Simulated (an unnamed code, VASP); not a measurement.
**SmS in two plane-wave programs**

Wanted: the spread between two codes on one cell, functional and k mesh. The cell is taken from a series of VASP runs on this material, whose earlier steps may have relaxed, scaled or displaced it; both programs get it as it stands.

Calculated with the unnamed code; plane waves, with VASP 6.6.1 beside it; zone-centre phonons at LDA, DFT+U.

In doubt: a part-filled 4f shell, where there is one, can sit in one of many states, so energies may not be the lowest and differences between runs may mislead; derivatives with an open 4f shell can jump between states, which bears on forces and vibrations.

## (1) Starting point

The structure is cubic, space group Fm-3m (No. 225). The conventional cell has a = 5.662 Å, b = 5.662 Å, c = 5.662 Å, α = 90.00°, β = 90.00°, γ = 90.00°. Nearest to Sm lie 6 S at 2.83 Å. Nearest to S lie 6 Sm at 2.83 Å. Farther neighbours and most contacts between anions are not listed.

## (2) VASP: zone-centre phonons, LDA, DFT+U

Second derivatives magnify differences that forces hide, and they need a tight electronic threshold.

Lines of VASP's logs that name or quote its potential files are left out.

INCAR

```
SYSTEM = SmS
PREC = Accurate
ENCUT = 450
EDIFF = 1E-08
NELM = 150
ISMEAR = 0
SIGMA = 0.05
LREAL = .FALSE.
ALGO = Normal
GGA = CA
NBANDS = 21
ISPIN = 2
MAGMOM = 5 0
LDAU = .TRUE.
LDAUTYPE = 2
LDAUL = 3 -1
LDAUU = 6 0
LDAUJ = 0 0
LDAUPRINT = 1
LASPH = .TRUE.
LMAXMIX = 6
AMIX = 0.2
BMIX = 1E-04
AMIX_MAG = 0.8
BMIX_MAG = 1E-04
LORBIT = 11
LWAVE = .FALSE.
LCHARG = .FALSE.
KPAR = 4
IBRION = 6
NFREE = 2
POTIM = 0.015
NSW = 1
ISIF = 2
```

POSCAR

```
SmS
1.0
    0.0000000000      2.8310008525      2.8310008525
    2.8310008525      0.0000000000      2.8310008525
    2.8310008525      2.8310008525      0.0000000000
Sm S
1 1
Direct
    0.5000000000      0.5000000000      0.5000000000
    0.0000000000      0.0000000000      0.0000000000
```

KPOINTS

```
Automatic mesh
0
Gamma
10 10 10
0 0 0
```

The projector-augmented-wave data sets are Sm and S (PBE family, release 64).

Launch:

```sh
mpirun -np 4 vasp_std
```

Numbers of over 12 decimals in the logs are rounded to 6 here.

Output:

```text
[banner, memory and clock lines left out]
running    4 mpi-ranks, on    1 nodes
 distrk:  each k-point on    1 cores,    4 groups
 distr:  one band on    1 cores,    1 groups

 POSCAR found type information on POSCAR SmS
 POSCAR found :  2 types and       2 ions
|                                                                             |
|               ----> ADVICE to this user running VASP <----                  |
|                                                                             |
|     You enforced a specific xc type in the INCAR file but a different       |
|     [... a line on the potential file left out ...]
|     I HOPE YOU KNOW WHAT YOU ARE DOING!                                     |
|                                                                             |

 LDA part: xc-table for (Slater(with rela. corr.)+CA(PZ))
 , standard interpolation
 POSCAR, INCAR and KPOINTS ok, starting setup
 FFT: planning ... GRIDC
 FFT: planning ... GRID_SOFT
 FFT: planning ... GRID
 WAVECAR not read
 entering main loop
       N       E                     dE             d eps       ncg     rms          rms(c)
DAV:   1     0.130322603152E+03    0.13032E+03   -0.71434E+03  5314   0.345E+03
DAV:   2     0.811603918379E+01   -0.12221E+03   -0.10961E+03  5131   0.347E+02
DAV:   3    -0.850504002434E+01   -0.16621E+02   -0.16219E+02  6497   0.104E+02
DAV:   4    -0.104601718775E+02   -0.19551E+01   -0.19042E+01  7237   0.253E+01
DAV:   5    -0.105660472851E+02   -0.10588E+00   -0.10556E+00  6478   0.649E+00    0.332E+01
DAV:   6    -0.155649557028E+02   -0.49989E+01   -0.94213E+00  6463   0.431E+01    0.261E+01
DAV:   7    -0.156120776884E+02   -0.47122E-01   -0.14436E+00  5133   0.228E+01    0.184E+01
DAV:   8    -0.168576043266E+02   -0.12455E+01   -0.47806E+00  7095   0.258E+01    0.121E+01
DAV:   9    -0.171525864608E+02   -0.29498E+00   -0.24289E-01  7135   0.810E+00    0.808E+00
DAV:  10    -0.173182512353E+02   -0.16566E+00   -0.32839E-02  6621   0.441E+00    0.430E+00
DAV:  11    -0.173683768806E+02   -0.50126E-01   -0.22061E-02  7116   0.239E+00    0.159E+00
DAV:  12    -0.173823372266E+02   -0.13960E-01   -0.10467E-02  6802   0.176E+00    0.549E-01
DAV:  13    -0.173835542718E+02   -0.12170E-02   -0.13427E-03  7151   0.380E-01    0.474E-01
DAV:  14    -0.173856058615E+02   -0.20516E-02   -0.29315E-04  6975   0.250E-01    0.260E-01
DAV:  15    -0.173861453872E+02   -0.53953E-03   -0.58612E-05  7153   0.896E-02    0.159E-01
DAV:  16    -0.173864432249E+02   -0.29784E-03   -0.92010E-05  6861   0.169E-01    0.112E-01
DAV:  17    -0.173864944898E+02   -0.51265E-04   -0.17426E-05  7207   0.454E-02    0.749E-02
DAV:  18    -0.173864970941E+02   -0.26043E-05   -0.12525E-06  7419   0.117E-02    0.555E-02
DAV:  19    -0.173864961043E+02    0.98978E-06   -0.23436E-07  7455   0.763E-03    0.341E-02
DAV:  20    -0.173865006548E+02   -0.45505E-05   -0.54005E-07  6594   0.128E-02    0.451E-03
DAV:  21    -0.173865006925E+02   -0.37669E-07   -0.43351E-08  6099   0.329E-03    0.131E-03
DAV:  22    -0.173865006894E+02    0.30859E-08   -0.13284E-08  4053   0.120E-03
   1 F= -.17386501E+02 E0= -.17386227E+02  d E =-.547776E-03  mag=     5.9701
[...]
2 F= -.17385913E+02 E0= -.17385642E+02  d E =-.541295E-03  mag=     5.9703
[...]
3 F= -.17385913E+02 E0= -.17385642E+02  d E =-.541272E-03  mag=     5.9703
[...]
4 F= -.17385914E+02 E0= -.17385643E+02  d E =-.541285E-03  mag=     5.9703
 Finite differences progress:
  Degree of freedom:   2/  2
  Displacement:        1/  2
  Total:               3/  4
 bond charge predicted
       N       E                     dE             d eps       ncg     rms          rms(c)
DAV:   1    -0.173813048860E+02    0.46092E-02   -0.62762E-01  8653   0.277E+00    0.258E-01
DAV:   2    -0.173862080307E+02   -0.49031E-02   -0.51613E-02 14922   0.192E+00    0.149E-01
DAV:   3    -0.173860680957E+02    0.13993E-03   -0.74371E-04 11812   0.136E-01    0.113E-01
DAV:   4    -0.173859152554E+02    0.15284E-03   -0.72487E-04 13080   0.145E-01    0.465E-02
DAV:   5    -0.173859181187E+02   -0.28633E-05   -0.12258E-04 12208   0.622E-02    0.398E-02
DAV:   6    -0.173859176890E+02    0.42972E-06   -0.17382E-05 16079   0.288E-02    0.258E-02
DAV:   7    -0.173859138834E+02    0.38056E-05   -0.10508E-05 13965   0.217E-02    0.841E-03
DAV:   8    -0.173859141214E+02   -0.23804E-06   -0.23337E-06 12544   0.889E-03    0.473E-03
DAV:   9    -0.173859140613E+02    0.60098E-07   -0.36063E-07 15138   0.389E-03    0.312E-03
DAV:  10    -0.173859140684E+02   -0.71273E-08   -0.91192E-08 12834   0.201E-03
   5 F= -.17385914E+02 E0= -.17385643E+02  d E =-.541274E-03  mag=     5.9703
 Finite differences progress:
  Degree of freedom:   2/  2
  Displacement:        2/  2
  Total:               4/  4
```

From OUTCAR (step 2):

```text
ion  position               nearest neighbor table
   1  0.500  0.500  0.500-   2 2.83   2 2.83   2 2.83   2 2.83   2 2.83   2 2.83
   2  0.000  0.000  0.000-   1 2.83   1 2.83   1 2.83   1 2.83   1 2.83   1 2.83

  LATTYP: Found a face centered cubic cell.
 ALAT       =     5.6620017050

 Subroutine GETGRP returns: Found 48 space group operations
 (whereof 48 operations were pure point group operations)

The static configuration has the point symmetry O_h .

 Found     47 irreducible k-points:

   k-points           NKPTS =     47   k-points in BZ     NKDIM =     47   number of bands    NBANDS=     21

   dimension x,y,z NGX =    28 NGY =   28 NGZ =   28
   dimension x,y,z NGXF=    56 NGYF=   56 NGZF=   56

   ENCUT  =  450.0 eV  33.07 Ry    5.75 a.u.   6.92  6.92  6.92*2*pi/ulx,y,z

   NELECT =      22.0000    total number of electrons

 k-points in reciprocal lattice and weights: Automatic mesh
   0.00000000  0.00000000  0.00000000       0.001
   0.10000000  0.00000000  0.00000000       0.008
   0.20000000  0.00000000  0.00000000       0.008
   0.30000000  0.00000000  0.00000000       0.008
   0.40000000  0.00000000  0.00000000       0.008
   0.50000000  0.00000000  0.00000000       0.004
   0.10000000  0.10000000  0.00000000       0.006
   0.20000000  0.10000000  0.00000000       0.024
   0.30000000  0.10000000  0.00000000       0.024
[...]
-0.30000000  0.40000000  0.20000000       0.024
  -0.30000000  0.50000000  0.20000000       0.012

atom =   1  type =  1  l = 3

 onsite density matrix

spin component  1

  0.9471  0.0000 -0.0133 -0.0000  0.0000 -0.0000 -0.0000
  0.0000  0.0007  0.0000  0.0000  0.0000  0.0000 -0.0000
 -0.0133  0.0000  0.9540 -0.0000 -0.0000 -0.0000 -0.0000
 -0.0000  0.0000 -0.0000  0.9368 -0.0000  0.0000 -0.0000
  0.0000  0.0000 -0.0000 -0.0000  0.9540  0.0000  0.0133
 -0.0000  0.0000 -0.0000  0.0000  0.0000  0.9642 -0.0000
 -0.0000 -0.0000 -0.0000 -0.0000  0.0133 -0.0000  0.9471

spin component  2

  0.0032 -0.0000  0.0015  0.0000 -0.0000 -0.0000  0.0000
 -0.0000  0.0001  0.0000 -0.0000 -0.0000  0.0000  0.0000
  0.0015  0.0000  0.0024  0.0000 -0.0000  0.0000  0.0000
  0.0000 -0.0000  0.0000  0.0044  0.0000 -0.0000 -0.0000
 -0.0000 -0.0000 -0.0000  0.0000  0.0024 -0.0000 -0.0015
 -0.0000  0.0000  0.0000 -0.0000 -0.0000  0.0013  0.0000
  0.0000  0.0000  0.0000 -0.0000 -0.0015  0.0000  0.0032

 occupancies and eigenvectors

  o =  0.0001  v =  0.0000  0.0000  0.0000  0.0000  0.0000  0.0000  0.0000 -0.0000 -1.0000  0.0000 -0.0000  0.0000 -0.0000  0.0000      0.0000  0.0000  0.0000  0.0000  0.0000  0.0000  0.0000  0.0000  0.0000  0.0000  0.0000  0.0000  0.0000  0.0000
  o =  0.0007  v = -0.0000  1.0000  0.0000 -0.0000 -0.0000 -0.0000  0.0000  0.0000  0.0000  0.0000  0.0000  0.0000  0.0000  0.0000      0.0000  0.0000  0.0000  0.0000  0.0000  0.0000  0.0000  0.0000  0.0000  0.0000  0.0000  0.0000  0.0000  0.0000
  o =  0.0013  v =  0.0000  0.0000  0.0000  0.0000  0.0000  0.0000  0.0000 -0.0000  0.0000  0.0000  0.0000  0.7906  0.0000  0.6124      0.0000  0.0000  0.0000  0.0000  0.0000  0.0000  0.0000  0.0000  0.0000  0.0000  0.0000  0.0000  0.0000  0.0000
[...]
8       2.0098      1.00000
      9       3.7410      1.00000
     10       3.7411      1.00000
     11       3.7411      1.00000
     12       4.8217      0.00000
     13       4.8217      0.00000
     14       4.8218      0.00000
     15       6.0248      0.00000
     16       6.0263      0.00000
    ...

 k-point     2 :       0.1000    0.0000    0.0000
  band No.  band energies     occupation
    ...
      8       1.8809      1.00000
      9       3.7154      1.00000
     10       3.7155      1.00000
     11       3.7417      1.00000
     12       4.5427      0.79668
     13       4.6046      0.17900
     14       4.6057      0.17099
     15       6.1628      0.00000
     16       6.2686      0.00000
     17       6.2688      0.00000
    ...

 k-point     3 :       0.2000    0.0000    0.0000
  band No.  band energies     occupation
    ...
     10       3.6604      1.00000
     11       3.7433      1.00000
     12       4.2272      1.00000
     13       4.3128      1.00000
     14       4.3130      1.00000
     15       6.3965      0.00000
     16       6.8735      0.00000
     17       6.8735      0.00000
     18       8.7023      0.00000
     19       8.8511      0.00000
    ...

 k-point     4 :       0.3000    0.0000    0.0000
  band No.  band energies     occupation
    ...
     10       3.6082      1.00000
     11       3.7454      1.00000
     12       4.0569      1.00000
     13       4.1393      1.00000
     14       4.1394      1.00000
     15       6.8478      0.00000
     16       7.7535      0.00000
     17       7.7536      0.00000
     18       9.3908      0.00000
     19       9.7789      0.00000
    ...

 k-point     5 :       0.4000    0.0000    0.0000
  band No.  band energies     occupation
    ...
     10       3.5744      1.00000
     11       3.7471      1.00000
     12       3.9837      1.00000
     13       4.0572      1.00000
     14       4.0573      1.00000
     15       7.5799      0.00000
     16       8.7595      0.00000
     17       8.7596      0.00000
     18       9.4010      0.00000
     19       9.8785      0.00000
    ...

 k-point     6 :       0.5000    0.0000    0.0000
  band No.  band energies     occupation
    ...
     10       3.5631      1.00000
     11       3.7478      1.00000
     12       3.9647      1.00000
     13       4.0334      1.00000
     14       4.0335      1.00000
     15       8.3045      0.00000
     16       8.9213      0.00000
     17       9.3377      0.00000
     18       9.3381      0.00000
     19       9.7250      0.00000
    ...

 spin component 2
 k-point     1 :       0.0000    0.0000    0.0000
  band No.  band energies     occupation
    ...
      4     -11.6787      1.00000
      5      -8.6185      1.00000
      6       2.6249      1.00000
      7       2.6249      1.00000
      8       2.6252      1.00000
      9       6.5656      0.00000
     10       6.5664      0.00000
     11       6.5664      0.00000
     12       7.3368      0.00000
     13       7.8114      0.00000
    ...

  Total        1.4402330      1.4323983      1.4323983      0.0000000      0.0000000     -0.0000000
  in kB       50.8502799     50.5736591     50.5736591      0.0000000      0.0000000     -0.0000000
  external PRESSURE =      50.6658660 kB  Pullay stress =       0.0000000 kB

  energy-cutoff  :      450.00
  volume of cell :       45.38
      direct lattice vectors                 reciprocal lattice vectors
     0.000000000  2.831000852  2.831000852    -0.176615984  0.176615984  0.176615984
     2.831000852  0.000000000  2.831000852     0.176615984 -0.176615984  0.176615984
     2.831000852  2.831000852  0.000000000     0.176615984  0.176615984 -0.176615984

 POSITION                                       TOTAL-FORCE (eV/Angst)
 -----------------------------------------------------------------------------------
      2.83100      2.83100      2.83100        -0.078151      0.000000      0.000000
     -0.01500      0.00000      0.00000         0.078151      0.000000      0.000000
 -----------------------------------------------------------------------------------
    total drift:                               -0.000079      0.000000      0.000000

  FREE ENERGIE OF THE ION-ELECTRON SYSTEM (eV)
  ---------------------------------------------------
  free  energy   TOTEN  =       -17.3859140684 eV

  energy  without entropy=      -17.3853727942  energy(sigma->0) =      -17.38564343

 Eigenvectors and eigenvalues of the dynamical matrix
 ----------------------------------------------------

   1 f  =    6.943701 THz    43.628559 2PiTHz  231.616929 cm-1    28.716826 meV
             X         Y         Z           dx          dy          dz
      2.831001  2.831001  2.831001     0.418941    0.000000   -0.000000
      0.000000  0.000000  0.000000    -0.908014    0.000000   -0.000000

   2 f  =    6.943701 THz    43.628559 2PiTHz  231.616929 cm-1    28.716826 meV
             X         Y         Z           dx          dy          dz
      2.831001  2.831001  2.831001     0.000000    0.418941   -0.000000
      0.000000  0.000000  0.000000     0.000000   -0.908014   -0.000000

   3 f  =    6.943701 THz    43.628559 2PiTHz  231.616929 cm-1    28.716826 meV
             X         Y         Z           dx          dy          dz
      2.831001  2.831001  2.831001     0.000000    0.000000   -0.418941
      0.000000  0.000000  0.000000     0.000000    0.000000    0.908014

   4 f/i=    0.002411 THz     0.015146 2PiTHz    0.080407 cm-1     0.009969 meV
             X         Y         Z           dx          dy          dz
      2.831001  2.831001  2.831001    -0.235828   -0.318768   -0.816861
      0.000000  0.000000  0.000000    -0.108806   -0.147073   -0.376884

   5 f/i=    0.002411 THz     0.015146 2PiTHz    0.080407 cm-1     0.009969 meV
             X         Y         Z           dx          dy          dz
      2.831001  2.831001  2.831001     0.252757   -0.834696    0.252757
      0.000000  0.000000  0.000000     0.116617   -0.385113    0.116617

   6 f/i=    0.002411 THz     0.015146 2PiTHz    0.080407 cm-1     0.009969 meV
             X         Y         Z           dx          dy          dz
      2.831001  2.831001  2.831001     0.839636    0.161738   -0.305518
      0.000000  0.000000  0.000000     0.387392    0.074623   -0.140961

 ELASTIC MODULI CONTR FROM IONIC RELAXATION (kBar)
 Direction    XX          YY          ZZ          XY          YZ          ZX
 --------------------------------------------------------------------------------
 XX           0.0000      0.0000      0.0000      0.0000      0.0000      0.0000
 YY           0.0000      0.0000      0.0000      0.0000      0.0000      0.0000
 ZZ           0.0000      0.0000      0.0000      0.0000      0.0000      0.0000
 XY           0.0000      0.0000      0.0000      0.0000      0.0000      0.0000
 YZ           0.0000      0.0000      0.0000      0.0000      0.0000      0.0000
 ZX           0.0000      0.0000      0.0000      0.0000      0.0000      0.0000
 --------------------------------------------------------------------------------

 total charge
# of ion       s       p       d       f       tot
--------------------------------------------------
    1        2.021   5.659   0.381   5.712  13.773
    2        1.314   2.450   0.000   0.000   3.764
--------------------------------------------------
tot          3.336   8.109   0.381   5.712  17.537

 magnetization (x)
# of ion       s       p       d       f       tot
--------------------------------------------------
    1       -0.011  -0.069   0.076   5.679   5.675
    2       -0.008  -0.062   0.000   0.000  -0.070
--------------------------------------------------
tot         -0.019  -0.131   0.076   5.679   5.605

[... 5 further parts left out ...]
```

DFT+U on an f shell has many metastable occupations, and no search among them was made. The PAW data sets were made with PBE, a small mismatch for LDA.

(Part 1 of 2 ends here.)

[Lines on the potential files, build, host, timing and source positions are cut from VASP's logs without a mark.]

[Logs are printed without paths, hosts, clocks, repeated set-up lines and the standing remarks that a program may print on its own settings, such as how far it seeks lower states.]

[Hosts, paths, dates, database ids (printed as entryN), source tags and the programs' standing remarks are cut or masked in the printed files.]
